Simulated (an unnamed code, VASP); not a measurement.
# Cross-check of AlRu between VASP and the unnamed code

Wanted: the spread between two codes on one cell, functional and k mesh. The cell is taken from a series of runs on this material, whose earlier steps may have relaxed, scaled, displaced or heated it; both programs get it as it stands.

Program: the unnamed code. Level of theory: plane waves, with VASP 6.6.1 beside it; PBEsol. Results are calculated unless marked as measured.

**1. The structure**

The structure is orthorhombic, space group Cmmm (No. 65). The conventional cell has a = 4.204 Å, b = 4.251 Å, c = 2.964 Å, α = 90.00°, β = 90.00°, γ = 90.00°. Al has 8 Ru at 2.57 to 2.59 Å nearest. Nearest to Ru lie 8 Al at 2.57 to 2.59 Å. Farther neighbours are not listed.

**2. The unnamed code: zone-centre phonons, PBEsol**

The unnamed code runs on its PAW soft_1 files.

Second derivatives magnify differences that forces hide, and they need a tight electronic threshold.

Input file input.yaml:

```yaml
crystal:
  lattice:
    - [2.9891817124, 0.0165848002, 0.0]
    - [0.0165848002, 2.9891817124, 0.0]
    - [0.0, 0.0, 2.9638414386]
  atoms:
    - { symbol: Al, position: [0.0, 0.0, 0.0] }
    - { symbol: Ru, position: [0.5, 0.5, 0.5] }
kpoints:
  mp_grid: { grid: [16, 16, 16] }
hamiltonian:
  xc: pbesol
  pseudopotentials: { kind: paw, paw: { folder: soft_1 }, xc_functional: pbe }
scf:
  occupations: { method: methfessel_paxton, width: 0.2 }
output:
  eigenvalues: true
phonons:
  method: dfpt
```

The run is started by

```console
dft run input.yaml --threads 4 --pin off --max-ram 10240MiB --backend cpu --events-out ev --progress --plain --runs-dir out
```

Numbers of over 12 decimals in the logs are rounded to 6 here.

What it wrote:

```text
zone centre: on kpoints.mp_grid the ground state, and the responses unless they are solved on pairs of k-points, stand on 1170 of the mesh's 4096 k-points, reduced under 4 symmetry operations, with k and −k counted as one. Each operation leaves every solved displacement unchanged or reverses it
Engine: dft, x86_64-unknown-linux-gnu
Pseudopotentials: kind: paw
Pseudopotential: Al, paw, valence charge 3, recommended cutoff 420 eV (normal), soft_1/Al.paw
Pseudopotential: Ru, paw, valence charge 16, recommended cutoff 420 eV (normal), soft_1/Ru.paw
Functional definition: PBEsol
  exchange = pbesol_x
  correlation = pbesol_c
Crystal: 2 atoms, lattice volume = 26.482 Å³
Basis set: ecut = 420 eV, 489 PW (Γ), exchange–correlation on 40×40×40 points (8 copies of the dense FFT grid, shifted against one another)
Bands: 14, of which v1, the nominal top of the filled ones, is band 10 counted from 1 (9 counted from 0)
Symmetry: 8 space group operations
k-points: 1170 of 4096 (irreducible under 4 space group operations)
Non-local potential: Al, projectors of the file, l = 0: 2, l = 1: 2, l = 2: 1
Non-local potential: Ru, projectors of the file, l = 0: 3, l = 1: 2, l = 2: 2, l = 3: 1
PAW form: soft (Blöchl's): semilocal exchange-correlation on the pseudo side does not see the compensation charge
PAW frozen core: Al, regenerated for the run's functional, and the local potential with it (the file was generated under x = pbe(κ = 0.804, μ = 0.219515), c = pbe(β = 0.066725))
PAW frozen core: Ru, regenerated for the run's functional, and the local potential with it (the file was generated under x = pbe(κ = 0.804, μ = 0.219515), c = pbe(β = 0.066725))
PAW one-centre angular grid: Al, 110 points (default); XC on 64 Gauss nodes
PAW one-centre angular grid: Ru, 590 points (default); XC on 64 Gauss nodes
Initial density: superposition of atomic densities (chi_scale 0.1, normalization cell, long waves kept (reshape's long-wave potential 0.00 eV rms))
Initial wavefunctions: pseudopotential atomic-orbital guess
Functional: x = pbesol(κ = 0.804, μ = 0.123457), c = pbesol(β = 0.046)
SCF iter   1: F=—  HF=-6343.378237 eV  |F-HF|=—  |Δ(HF+E_count)|=         —  Δρ=1.16e-1  dr2=4.26e0  ethr=3.10e-3  ⟨swp⟩=4.8  Hψ=77796  notcnv=0
preconditioner: auto → none  [metal: Δε(μ)=0.004 eV  Ē_g=8.855 eV  σ=0.200 eV  W_gap=0.02  n_scr=6 (ndim 8)  ℏωp=23.9 eV  f_vac=0.000  D(μ)=1.41/eV (n_scr^D=18)  sad-step TF]
SCF iter   2: F=—  HF=-6342.715825 eV  |F-HF|=—  |Δ(HF+E_count)|=   6.62e-1  S|Δr|=    0.00e0  Δρ=6.93e-2  dr2=1.58e0  ethr=3.10e-3  ⟨swp⟩=3.0  Hψ=38007  notcnv=0  defer=77
SCF iter   3: F=—  HF=-6342.347589 eV  |F-HF|=—  |Δ(HF+E_count)|=   3.68e-1  S|Δr|=    0.00e0  Δρ=3.80e-3  dr2=3.58e-3  ethr=3.10e-3  ⟨swp⟩=2.2  Hψ=27773  notcnv=0  defer=77
SCF iter   4: F=—  HF=-6342.347092 eV  |F-HF|=—  |Δ(HF+E_count)|=   4.97e-4  S|Δr|=    0.00e0  Δρ=4.74e-4  dr2=1.24e-5  ethr=1.88e-5  ⟨swp⟩=1.7  Hψ=27874  notcnv=0  defer=77
SCF iter   5: F=—  HF=-6342.347104 eV  |F-HF|=—  |Δ(HF+E_count)|=   1.20e-5  S|Δr|=    0.00e0  Δρ=1.37e-4  dr2=3.67e-6  ethr=6.54e-8  ⟨swp⟩=2.0  Hψ=27459  notcnv=0  defer=77
SCF iter   6: F=—  HF=-6342.347103 eV  |F-HF|=—  |Δ(HF+E_count)|=   1.26e-6  S|Δr|=    0.00e0  Δρ=2.62e-5  dr2=1.13e-7  ethr=1.93e-8  ⟨swp⟩=2.8  Hψ=27145  notcnv=0  defer=77
SCF iter   7: F=—  HF=-6342.347101 eV  |F-HF|=—  |Δ(HF+E_count)|=   1.33e-6  S|Δr|=    0.00e0  Δρ=5.41e-6  dr2=5.93e-9  ethr=5.95e-10  ⟨swp⟩=2.7  Hψ=28319  notcnv=0  defer=77
SCF iter   8: F=—  HF=-6342.347101 eV  |F-HF|=—  |Δ(HF+E_count)|=   1.90e-9  S|Δr|=    0.00e0  Δρ=6.79e-7  dr2=5.32e-11  ethr=3.12e-11  ⟨swp⟩=2.6  Hψ=24816  notcnv=0  defer=77
SCF iter   9: F=-6342.347101 eV  HF=-6342.347101 eV  |F-HF|=3.64e-12  |Δ(HF+E_count)|=  2.46e-11  S|Δr|=    0.00e0  Δρ=1.30e-7  dr2=4.06e-12  ethr=1.00e-12  ⟨swp⟩=5.4  Hψ=63759  notcnv=0
SCF 1 converged in 9 iterations: F = -6342.347101 eV  dr2 = 4.06e-12
  greatest PAW one-centre occupation: 1.000 electrons in one spin orbital (limit 2), on the Ru atom at site 1 (counted from 0), in its partial waves of l = 0
DFPT response loops at Γ: preconditioner auto → Kerker (q_TF=auto, 2.581 Å⁻¹) (partly filled bands, converged f_vac=0.000); β = 1.00, the filter's whole step (`scf.mixing.beta` (0.50) is not read by the response loops under this deck's `scf.mixing.preconditioner`; to damp them name `kerker` or `kerker_dos`, under which they read `scf.mixing.beta`, and type it under 1.00, their step now; both keys bind the ground state too); Broyden in place of MSR1
SCF converged after 9 iterations
Stability not checked: this state was not tested for a lower state beside it, because cold or Methfessel-Paxton smearing, or corrected tetrahedra, fill the levels in a way that the test cannot read (fill_not_monotonic; see scf.lower_state_search)
Free energy (F): -6342.347101 eV
Harris-Foulkes:  -6342.347101 eV  (|F-HF|=3.64e-12)
Internal energy: -6342.345790 eV  (E = F + TS)
E sigma→0 (E₀):  -6342.346774 eV
Entropy (-TS):   -0.001311 eV (-0.656 meV/atom)
Fermi energy:    16.108525 eV
--- Per-component energies (eV) ---
  E_band       = -120.202089
  E_kinetic    = 488.474970
  E_local      = -1802.067704  (includes V_loc(G=0)·N_el)
  E_nonlocal   = 427.478138
  E_hartree    = 652.601040
  E_xc         = -208.395352
  E_vxc        = -246.321513  (∫ρ·V_xc dr)
  E_paw        = -3898.610240  (= ΣΔE_a)
  E_vpaw       = -292.968627  (= ΣTr[D̂ρ^β])
  E_aug_tail   = 0.000648  (compensation charges beyond the density's cutoff)
  E_ewald      = -2002.099727
  E_core_change = 0.272436  (= ΣΔE_core)
  E_smearing   = -0.001311  (= −TS)
  E_closure    = -0.000000  (closes the sum)
  Σ components = -6342.347101   (vs F -6342.347101, Δ=0.00e0)
--- Band table (eV; the first three rows and the last of 1170) ---
  k-point 0: bands = [... 6 lower, 12.4425, 16.2503, 16.2808, 16.3327, 22.1181, 22.1346, 22.3883, 27.0930]
  k-point 1: bands = [... 6 lower, 12.4731, 16.1782, 16.2322, 16.2603, 21.9930, 22.2772, 22.2891, 26.9555]
  k-point 2: bands = [... 6 lower, 12.5486, 15.9090, 15.9678, 16.2889, 21.1105, 22.7163, 22.7168, 26.4819]
  k-point 1169: bands = [... 6 lower, 11.4164, 17.7124, 17.7755, 18.7588, 20.1064, 20.2573, 20.2886, 24.6840]
--- Phonons (Γ-DFPT): 4 representative perturbations + reference, on 1170 of 4096 k-points (Σ response iterations 12) ---
  k mesh reduced under 4 symmetry operations, with k and −k counted as one. Each operation leaves every solved displacement unchanged or reverses it
  ASR residual: 1.468e-4 → 0.000e0 eV/Å²; symmetrization residual: 1.128e-6 eV/Å²
  ASR residual per site (eV/Å²): 9.54e-6 1.47e-4
  Γ frequencies (cm⁻¹): 0.00 0.00 0.00 311.33 317.34 326.77
  non-analytic LO–TO correction: not included (Born effective charges unavailable; polar crystals: no LO–TO splitting at Γ)
```

Wall time 27 s (4 threads of Intel Xeon Platinum 8488C (Sapphire Rapids), shared host); peak memory 1.4 GiB.

(Part 1 of 2 ends here.)

[Lines on the potential files, build, host, timing and source positions are cut from VASP's logs without a mark.]

[Logs are printed without paths, hosts, clocks, repeated set-up lines and the standing remarks that a program may print on its own settings, such as how far it seeks lower states.]

[Hosts, paths, dates, database ids (printed as entryN), source tags and the programs' standing remarks are cut or masked in the printed files.]

[VASP runs that did not converge can be left out without a line of their own.]
